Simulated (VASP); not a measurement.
# NdMo in VASP: a series of runs

NdMo is run at these levels: PBE; tasks: relaxation of cell and atoms, single point.

Program: VASP 6.6.1. These are calculated values, not measurements. Logs are shortened: lines on timing, memory, paths and dates and some standing lists are left out, and cuts for length are marked.

### Step 1. The cell of the first run

It takes space group Fm-3m (No. 225, cubic). The conventional cell has a = 5.910 Å, b = 5.910 Å, c = 5.910 Å, α = 90.00°, β = 90.00°, γ = 90.00°. Nd (site symmetry m-3m) has 6 Mo at 2.96 Å within 3.9 Å. Mo (site symmetry m-3m) has 6 Nd at 2.96 Å within 3.9 Å.

The cell was generated, and may not be a known phase.

### Step 2. Relaxation of cell and atoms, PBE

INCAR

```
PREC = Accurate ; ENCUT = 500
EDIFF = 1E-7 ; ISMEAR = 0
SIGMA = 0.2 ; LREAL = False
LASPH = True ; NELM = 200
ALGO = Normal ; ISIF = 3
LWAVE = False ; LCHARG = False
GGA = PE ; IBRION = 2
NSW = 36 ; EDIFFG = -0.08
GGA_COMPAT = False ; NELMIN = 4
LMAXMIX = 6
```

KPOINTS

```
regular mesh
0
Gamma
  6 6 6
```

POSCAR

```
NdMo
1.0
    0.0000000000      2.9551299300      2.9551299300
    2.9551299300      0.0000000000      2.9551299300
    2.9551299300      2.9551299300      0.0000000000
Nd Mo
1 1
Direct
    0.0000000000      0.0000000000      0.0000000000
    0.5000000000      0.5000000000      0.5000000000
```

Potentials or basis: VASP PAW PBE potentials, release 64 (Nd_3, Mo_sv), 4f in core.

Command:

```console
$ cat potpaw_PBE.64/Nd_3/POTCAR potpaw_PBE.64/Mo_sv/POTCAR > POTCAR
$ mpirun -np 1 vasp_std > vasp.out
```

OUTCAR:

```text
PREC = Accurate
   ENCUT = 500
   EDIFF = 1E-7
   ISMEAR = 0
   LREAL = False
   LASPH = True
   NELM = 200
   ISIF = 3
   GGA = PE
   IBRION = 2
   NSW = 36
   EDIFFG = -0.08
   NELMIN = 4

 ion  position               nearest neighbor table
   1  0.000  0.000  0.000-   2 2.96   2 2.96   2 2.96   2 2.96   2 2.96   2 2.96
   2  0.500  0.500  0.500-   1 2.96   1 2.96   1 2.96   1 2.96   1 2.96   1 2.96

  LATTYP: Found a face centered cubic cell.
 ALAT       =     5.9102598600

  Lattice vectors:

 A1 = (   0.0000000000,   2.9551299300,   2.9551299300)
 A2 = (   2.9551299300,   0.0000000000,   2.9551299300)
 A3 = (   2.9551299300,   2.9551299300,   0.0000000000)

Analysis of symmetry for initial positions (statically):
=====================================================================
 Subroutine PRICEL returns:
 Original cell was already a primitive cell.

 Routine SETGRP: Setting up the symmetry group for a
 face centered cubic supercell.

 Subroutine GETGRP returns: Found 48 space group operations
 (whereof 48 operations were pure point group operations)
 out of a pool of 48 trial point group operations.

The static configuration has the point symmetry O_h .

Analysis of symmetry for dynamics (positions and initial velocities):
=====================================================================
 Subroutine PRICEL returns:
 Original cell was already a primitive cell.

 Routine SETGRP: Setting up the symmetry group for a
 face centered cubic supercell.

 Subroutine GETGRP returns: Found 48 space group operations
 (whereof 48 operations were pure point group operations)
 out of a pool of 48 trial point group operations.

The dynamic configuration has the point symmetry O_h .

 Subroutine INISYM returns: Found 48 space group operations
 (whereof 48 operations are pure point group operations),
 and found     1 'primitive' translations

----------------------------------------------------------------------------------------

                                     Primitive cell

  volume of cell :      51.6131

  direct lattice vectors                    reciprocal lattice vectors
     0.000000000  2.955129930  2.955129930    -0.169197298  0.169197298  0.169197298
     2.955129930  0.000000000  2.955129930     0.169197298 -0.169197298  0.169197298
     2.955129930  2.955129930  0.000000000     0.169197298  0.169197298 -0.169197298

  length of vectors
     4.179184826  4.179184826  4.179184826     0.293058317  0.293058317  0.293058317

  position of ions in fractional coordinates (direct lattice)
     0.000000000  0.000000000  0.000000000
     0.500000000  0.500000000  0.500000000

  ion indices of the primitive-cell ions
   primitive index   ion index
                 1           1
                 2           2

----------------------------------------------------------------------------------------

 KPOINTS: regular mesh

Automatic generation of k-mesh.
 Grid dimensions read from file:
 generate k-points for:    6    6    6

 Generating k-lattice:

  Cartesian coordinates                     Fractional coordinates (reciprocal lattice)
    -0.028199550  0.028199550  0.028199550     0.166666667  0.000000000  0.000000000
     0.028199550 -0.028199550  0.028199550     0.000000000  0.166666667  0.000000000
     0.028199550  0.028199550 -0.028199550     0.000000000  0.000000000  0.166666667

  Length of vectors
     0.048843053  0.048843053  0.048843053

  Shift w.r.t. Gamma in fractional coordinates (k-lattice)
     0.000000000  0.000000000  0.000000000

 Subroutine IBZKPT returns following result:
 ===========================================

 Found     16 irreducible k-points:

 Following reciprocal coordinates:
            Coordinates               Weight
  0.000000  0.000000  0.000000      1.000000
  0.166667  0.000000  0.000000      8.000000
  0.333333  0.000000  0.000000      8.000000
  0.500000  0.000000  0.000000      4.000000
  0.166667  0.166667  0.000000      6.000000
  0.333333  0.166667  0.000000     24.000000
[... 8 lines left out ...]
 -0.333333  0.333333  0.166667     24.000000
 -0.333333  0.500000  0.166667     12.000000
   k-points           NKPTS =     16   k-points in BZ     NKDIM =     16   number of bands    NBANDS=     16
   number of dos      NEDOS =    301   number of ions     NIONS =      2
   total plane-waves  NPLWV =  27000
   dimension x,y,z NGX =    30 NGY =   30 NGZ =   30
   dimension x,y,z NGXF=    60 NGYF=   60 NGZF=   60
   ions per type =               1   1
   NGX,Y,Z   is equivalent  to a cutoff of  11.93, 11.93, 11.93 a.u.
   NGXF,Y,Z  is equivalent  to a cutoff of  23.87, 23.87, 23.87 a.u.
 SYSTEM =  unknown system
   PREC   = accura    normal or accurate (medium, high low for compatibility)
   ISTART =      0    job   : 0-new  1-cont  2-samecut
   ICHARG =      2    charge: 1-file 2-atom 10-const
   ISPIN  =      1    spin polarized calculation?
   LNONCOLLINEAR =      F non collinear calculations
   LSORBIT =      F    spin-orbit coupling
   LASPH  =      T    aspherical Exc in radial PAW
   ENCUT  =  500.0 eV  36.75 Ry    6.06 a.u.   7.62  7.62  7.62*2*pi/ulx,y,z
   NELM   =    200;   NELMIN=  4; NELMDL= -5     # of ELM steps
   EDIFF  = 0.1E-06   stopping-criterion for ELM
   LREAL  =      F    real-space projection
   EDIFFG = -.8E-01   stopping-criterion for IOM
   NSW    =     36    number of steps for IOM
   IBRION =      2    ionic relax: 0-MD 1-quasi-New 2-CG
   NFREE  =      1    steps in history (QN), initial steepest desc. (CG)
   ISIF   =      3    stress and relaxation
   ISYM   =      2    0-nonsym 1-usesym 2-fastsym
   POTIM  = 0.5000    time-step for ionic-motion
   TEBEG  =    0.0;   TEEND  =   0.0 temperature during run
   PSTRESS=    0.0 pullay stress
   NELECT =      25.0000    total number of electrons
   NUPDOWN=      -1.0000    fix difference up-down
   EMIN   =  10.00;   EMAX   =-10.00  energy-range for DOS
   EFERMI =   0.00;   METHOD = LEGACY
   ISMEAR =     0;   SIGMA  =   0.20  broadening in eV -4-tet -1-fermi 0-gaus
   EFERMI_NEDOS =   21; number of points for ismear=-14 and -15
   IALGO  =     38    algorithm
   IMIX   =      4    mixing-type and parameters
     AMIX     =   0.40;   BMIX     =  1.00
     AMIX_MAG =   1.60;   BMIX_MAG =  1.00
  volume/ion in A,a.u.               =      25.81       174.15
[... 51 lines left out ...]
      4     -29.1067      2.00000
      5     -29.0932      2.00000
      6     -12.6478      2.00000
[... 8 lines left out ...]
     15       9.6935      0.00000
     16      10.2041      0.00000

 k-point     3 :       0.3333    0.0000    0.0000
  band No.  band energies     occupation
      1     -54.9603      2.00000
      2     -31.4607      2.00000
      3     -29.1075      2.00000
      4     -29.1075      2.00000
      5     -29.0673      2.00000
      6     -12.8542      2.00000
[... 8 lines left out ...]
     15       8.0165      0.00000
     16       8.3567      0.00000

 k-point     4 :       0.5000    0.0000    0.0000
  band No.  band energies     occupation
      1     -54.9600      2.00000
      2     -31.4682      2.00000
      3     -29.1079      2.00000
      4     -29.1079      2.00000
      5     -29.0544      2.00000
      6     -12.9530      2.00000
[... 8 lines left out ...]
     15       6.7423      0.00000
     16       6.7423      0.00000

 k-point     5 :       0.1667    0.1667    0.0000
  band No.  band energies     occupation
      1     -54.9609      2.00000
      2     -31.4437      2.00000
      3     -29.1090      2.00000
      4     -29.1090      2.00000
      5     -29.0915      2.00000
      6     -12.6851      2.00000
[... 8 lines left out ...]
     15       9.5986      0.00000
     16       9.8199      0.00000

 k-point     6 :       0.3333    0.1667    0.0000
  band No.  band energies     occupation
      1     -54.9603      2.00000
      2     -31.4478      2.00000
      3     -29.1108      2.00000
      4     -29.1102      2.00000
      5     -29.0823      2.00000
      6     -12.8088      2.00000
[... 8 lines left out ...]
     15       7.3706      0.00000
     16       8.8486      0.00000

 k-point     7 :       0.5000    0.1667    0.0000
  band No.  band energies     occupation
      1     -54.9599      2.00000
      2     -31.4536      2.00000
      3     -29.1129      2.00000
      4     -29.1103      2.00000
      5     -29.0710      2.00000
      6     -12.8965      2.00000
[... 8 lines left out ...]
     15       6.2246      0.00000
     16       7.6812      0.00000

 k-point     8 :      -0.3333    0.1667    0.0000
  band No.  band energies     occupation
      1     -54.9600      2.00000
      2     -31.4554      2.00000
      3     -29.1149      2.00000
      4     -29.1079      2.00000
      5     -29.0683      2.00000
      6     -12.8829      2.00000
[... 8 lines left out ...]
     15       6.7403      0.00000
     16       7.4241      0.00000

 k-point     9 :      -0.1667    0.1667    0.0000
  band No.  band energies     occupation
      1     -54.9606      2.00000
      2     -31.4513      2.00000
      3     -29.1120      2.00000
      4     -29.1062      2.00000
      5     -29.0792      2.00000
      6     -12.7682      2.00000
[... 8 lines left out ...]
     15       8.3495      0.00000
     16       9.1860      0.00000

 k-point    10 :       0.3333    0.3333    0.0000
  band No.  band energies     occupation
      1     -54.9600      2.00000
      2     -31.4294      2.00000
      3     -29.1145      2.00000
      4     -29.1145      2.00000
      5     -29.1043      2.00000
      6     -12.8288      2.00000
[... 8 lines left out ...]
     15       6.4990      0.00000
     16       9.0638      0.00000

 k-point    11 :       0.5000    0.3333    0.0000
  band No.  band energies     occupation
      1     -54.9597      2.00000
      2     -31.4238      2.00000
      3     -29.1239      2.00000
      4     -29.1150      2.00000
      5     -29.1036      2.00000
      6     -12.8259      2.00000
[... 8 lines left out ...]
     15       7.0245      0.00000
     16       9.1774      0.00000

 k-point    12 :      -0.3333    0.3333    0.0000
  band No.  band energies     occupation
      1     -54.9597      2.00000
      2     -31.4370      2.00000
      3     -29.1250      2.00000
      4     -29.1117      2.00000
      5     -29.0846      2.00000
      6     -12.8207      2.00000
[... 8 lines left out ...]
     15       7.5567      0.00000
     16       7.9012      0.00000

 k-point    13 :       0.5000    0.5000    0.0000
  band No.  band energies     occupation
      1     -54.9596      2.00000
      2     -31.4086      2.00000
      3     -29.1323      2.00000
      4     -29.1173      2.00000
      5     -29.1173      2.00000
      6     -12.8327      2.00000
[... 8 lines left out ...]
     15       7.0028      0.00000
     16      10.4609      0.00000

 k-point    14 :       0.5000    0.3333    0.1667
  band No.  band energies     occupation
      1     -54.9599      2.00000
      2     -31.4406      2.00000
      3     -29.1180      2.00000
      4     -29.1127      2.00000
      5     -29.0845      2.00000
      6     -12.8427      2.00000
[... 8 lines left out ...]
     15       6.3916      0.00000
     16       8.6228      0.00000

 k-point    15 :      -0.3333    0.3333    0.1667
  band No.  band energies     occupation
      1     -54.9597      2.00000
      2     -31.4370      2.00000
      3     -29.1206      2.00000
      4     -29.1173      2.00000
      5     -29.0834      2.00000
      6     -12.8302      2.00000
[... 8 lines left out ...]
     15       6.8597      0.00000
     16       7.9714      0.00000

 k-point    16 :      -0.3333    0.5000    0.1667
  band No.  band energies     occupation
      1     -54.9596      2.00000
      2     -31.4219      2.00000
      3     -29.1286      2.00000
      4     -29.1211      2.00000
      5     -29.0960      2.00000
      6     -12.7909      2.00000
[... 8 lines left out ...]
     15       7.7903      0.00000
     16       8.5774      0.00000

------------------------ aborting loop because EDIFF is reached ----------------------------------------

  FORCE on cell =-STRESS in cart. coord.  units (eV):
  Direction    XX          YY          ZZ          XY          YZ          ZX
  --------------------------------------------------------------------------------------
  -------------------------------------------------------------------------------------
  Total       -0.0919641     -0.0919641     -0.0919641      0.0000000      0.0000000      0.0000000
  in kB       -2.8547575     -2.8547575     -2.8547575      0.0000000      0.0000000      0.0000000
  external PRESSURE =      -2.8547575 kB  Pullay stress =       0.0000000 kB

 VOLUME and BASIS-vectors are now :
 -----------------------------------------------------------------------------
  energy-cutoff  :      500.00
  volume of cell :       51.61
      direct lattice vectors                 reciprocal lattice vectors
     0.000000000  2.955129930  2.955129930    -0.169197298  0.169197298  0.169197298
     2.955129930  0.000000000  2.955129930     0.169197298 -0.169197298  0.169197298
     2.955129930  2.955129930  0.000000000     0.169197298  0.169197298 -0.169197298

 POSITION                                       TOTAL-FORCE (eV/Angst)
 -----------------------------------------------------------------------------------
      0.00000      0.00000      0.00000         0.000000      0.000000      0.000000
      2.95513      2.95513      2.95513         0.000000      0.000000     -0.000000
 -----------------------------------------------------------------------------------
    total drift:                                0.000000      0.000000      0.000000

  FREE ENERGIE OF THE ION-ELECTRON SYSTEM (eV)
  ---------------------------------------------------
  free  energy   TOTEN  =       -12.7412653973 eV

  energy  without entropy=      -12.6714445760  energy(sigma->0) =      -12.70635499

 reached required accuracy - stopping structural energy minimisation
```

It took 9.4 s on 1 thread of AMD EPYC 9R45 (Zen 5), shared host; peak memory 0.14 GiB.

What came out:

| Item | Value |
| --- | --- |
| Free energy | -12.7413 eV |
| Pressure after relaxing | -0.3 GPa |
| Band gap on the k mesh | zero (an odd number of electrons rules out a gap without spin polarisation) |

Final structure:
```yaml
crystal:
  lattice:
    - [0.00000, 2.95513, 2.95513]
    - [2.95513, 0.00000, 2.95513]
    - [2.95513, 2.95513, 0.00000]
  atoms:
    - { symbol: Nd, position: [0.00000, 0.00000, 0.00000] }
    - { symbol: Mo, position: [0.50000, 0.50000, 0.50000] }
```

Caveat: the relaxation stopped at its first step, so nothing moved; spin-orbit coupling is left out, which moves the levels of the heavy elements; the 4f electrons are frozen in the core, so they carry no moment and show no levels. Spin polarisation is off, so any magnetic state and its effect on volume and gap are missing.

### Step 3. Single point, PBE

This run uses another cell than the first one, of 25.48 Å³/atom.

INCAR

```
SYSTEM = NdMo
PREC = Accurate ; ENCUT = 500
EDIFF = 1E-6 ; ISMEAR = 0
SIGMA = 0.2 ; LREAL = .False.
LASPH = .True. ; NELM = 200
ALGO = Normal ; ISIF = 2
LWAVE = .False. ; LCHARG = .False.
GGA = PE ; NBANDS = 20
GGA_COMPAT = .False. ; LMAXMIX = 6
```

KPOINTS

```
regular mesh
0
Gamma
  7 7 7
  0 0 0
```

POSCAR

```
NdMo
1.0
   -2.0784296534      2.0784296534      2.9487431200
    2.0784296534     -2.0784296534      2.9487431200
    2.0784296534      2.0784296534     -2.9487431200
Nd Mo
1 1
Direct
   -0.0429994829     -0.0429994829      0.0000000000
    0.4569994829      0.4569994829      0.0000000000
```

Potentials or basis: VASP PAW PBE potentials, release 64 (Nd_3, Mo_sv), 4f in core.

Command:

```console
$ cat potpaw_PBE.64/Nd_3/POTCAR potpaw_PBE.64/Mo_sv/POTCAR > POTCAR
$ mpirun -np 1 vasp_std > vasp.out
```

Run time: 19 s. Hardware: 1 thread of AMD EPYC 9R45 (Zen 5), shared host; peak memory 0.16 GiB.

It converged, with:

```
Free energy            : -12.7397 eV
Pressure               : 0.2 GPa
Band gap on the k mesh : zero (an odd number of electrons rules out a gap without spin polarisation)
```

Stress tensor (GPa, compression positive):
```
 0.32  0.00  0.00
 0.00  0.32  0.00
 0.00  0.00 -0.11
```

Levels at points of the mesh, in eV from the Fermi level:
```
           k point  band 9  band 10  band 11  band 12  band 13  band 14  band 15  band 16  band 17  band 18
(0.00, 0.00, 0.00)   -4.17    -1.93    -1.93    -1.76    -1.73    -1.73     5.55     5.55     5.58     6.73
```

Caveat: spin-orbit coupling is left out, which moves the levels of the heavy elements; the 4f electrons are frozen in the core, so they carry no moment and show no levels. Spin polarisation is off, so any magnetic state and its effect on volume and gap are missing.

### Step 4. Single point, PBE

This run uses another cell than the first one, of 25.60 Å³/atom.

INCAR

```
PREC = Accurate
ENCUT = 500
EDIFF = 1E-6
ISMEAR = 0
SIGMA = 0.2
LREAL = False
LASPH = True
NELM = 200
ALGO = Normal
ISIF = 2
LWAVE = False
LCHARG = True
GGA = PE
LELF = True
LVHAR = True
NBANDS = 20
GGA_COMPAT = False
LMAXMIX = 6
```

KPOINTS

```
regular mesh
0
Gamma
  6 6 6
```

POSCAR

```
NdMo
1.0
    0.0000000000      2.9509711927      2.9490094116
    2.9421272256      0.0000000000      2.9490094116
    2.9421272256      2.9509711927      0.0000000000
Nd Mo
1 1
Direct
    0.5000000000      0.5000000000      0.5000000000
    0.0000000000      0.0000000000      0.0000000000
```

Command:

```console
$ cat potpaw_PBE.64/Nd_3/POTCAR potpaw_PBE.64/Mo_sv/POTCAR > POTCAR
$ mpirun -np 1 vasp_std > vasp.out
```

It took 20 s on 1 thread of AMD EPYC 9R45 (Zen 5), shared host; peak memory 0.17 GiB.

The run converged. Its results:

```
Free energy            : -12.7412 eV
Pressure               : 0.2 GPa
Band gap on the k mesh : zero (an odd number of electrons rules out a gap without spin polarisation)
```

Stress tensor (GPa, compression positive):
```
0.39 0.00 0.00
0.00 0.04 0.00
0.00 0.00 0.12
```

Levels at points of the mesh, in eV from the Fermi level:
```
           k point  band 8  band 9  band 10  band 11  band 12  band 13  band 14  band 15  band 16  band 17
(0.00, 0.00, 0.00)  -17.82   -4.17    -1.92    -1.92    -1.74    -1.74    -1.71     5.52     5.53     5.54
(0.50, 0.00, 0.00)  -17.96   -1.37    -1.15    -0.02    -0.01     0.66     0.66     1.44     1.46     2.00
(0.50, 0.50, 0.00)  -17.94   -3.03    -1.76    -1.22    -0.55     0.75     0.76     1.73     5.21     5.21
(0.50, 0.00, 0.50)  -17.94   -3.03    -1.76    -1.23    -0.54     0.75     0.76     1.72     5.21     5.21
(0.00, 0.50, 0.50)  -17.94   -3.02    -1.75    -1.21    -0.57     0.75     0.75     1.75     5.20     5.22
```

Caveat: spin-orbit coupling is left out, which moves the levels of the heavy elements; the 4f electrons are frozen in the core, so they carry no moment and show no levels.

### Step 5. Overview

| task | cell | k mesh | gap on the mesh (eV) | pressure (GPa) |
| --- | --- | --- | --- | --- |
| relaxation of cell and atoms | relaxed from a = 4.179 Å, angles 60.0°, 2 atoms, atomic positions A | 6 × 6 × 6 | none | -0.3 |
| single point | a = 4.164 Å, angles 120.1, 120.1, 89.8°, 2 atoms, atomic positions B | 7 × 7 × 7 | none | 0.2 |
| single point | a = 4.172, b = 4.166, c = 4.167 Å, angles 60.1, 59.9, 60.0°, 2 atoms, atomic positions A | 6 × 6 × 6 | none | 0.2 |

Alike in all rows: level PBE; potentials or basis VASP PAW PBE potentials, release 64 (Nd_3, Mo_sv), 4f in core; no spin polarisation; cutoff (eV) 500; smearing gaussian 0.2 eV.

Caveats: spin-orbit coupling is left out, which moves the levels of the heavy elements; the 4f electrons are frozen in the core, so they carry no moment and show no levels; the relaxation stopped at its first step, so nothing moved (at least some runs).

Total energies depend on the potentials used, so only differences within one code and one set of settings carry meaning.
